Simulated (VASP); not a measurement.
MgTi, 6 atoms in the cell. Symmetry: P3m1, No. 156, trigonal system. The conventional cell has a = 2.985 Å, b = 2.985 Å, c = 15.148 Å, α = 90.00°, β = 90.00°, γ = 120.00°. Ti (site symmetry 3m) is surrounded by 6 Ti at 2.99 Å and 6 Mg at 3.06 to 3.11 Å. Ti (site symmetry 3m) is surrounded by 9 Ti at 2.78 to 2.99 Å and 3 Mg at 3.08 Å. Ti (site symmetry 3m) is surrounded by 9 Ti at 2.78 to 2.99 Å and 3 Mg at 3.14 Å. Around Mg (site symmetry 3m) lie 9 Mg at 2.99 to 3.19 Å and 3 Ti at 3.06 Å. Mg (site symmetry 3m) has 9 Mg at 2.99 to 3.19 Å and 3 Ti at 3.08 Å as nearest neighbours. Mg (site symmetry 3m) is surrounded by 6 Mg at 2.99 Å and 6 Ti at 3.11 to 3.14 Å. The cell comes from a database or a generator and needn't be the stable form of this composition.

* Program: VASP 6.6.1
* Task: single point
* Functional: LDA
* Potentials or basis: VASP PAW LDA potentials, release 64 (Ti_sv, Mg)
* Cutoff: 520 eV
* k mesh: 10 × 10 × 2
* Occupations: gaussian, width 0.1 eV
* Spin: no spin polarisation
* Further INCAR settings: ALGO = Normal; EDIFF = 1.00e-07

Potentials or basis: VASP PAW LDA potentials, release 64 (Ti_sv, Mg).

The run is started by

```console
$ python run.py
```

Hardware: 1 thread of Intel(R) Xeon(R) Platinum 8488C (Sapphire Rapids), on a shared host.

**Question.** Estimate the wall time of this run.

**Answer.** It took 86 s on 1 thread of Intel(R) Xeon(R) Platinum 8488C (Sapphire Rapids), with other jobs on the host, peak memory 0.24 GiB. Counts: scf iterations 19, k points 28.
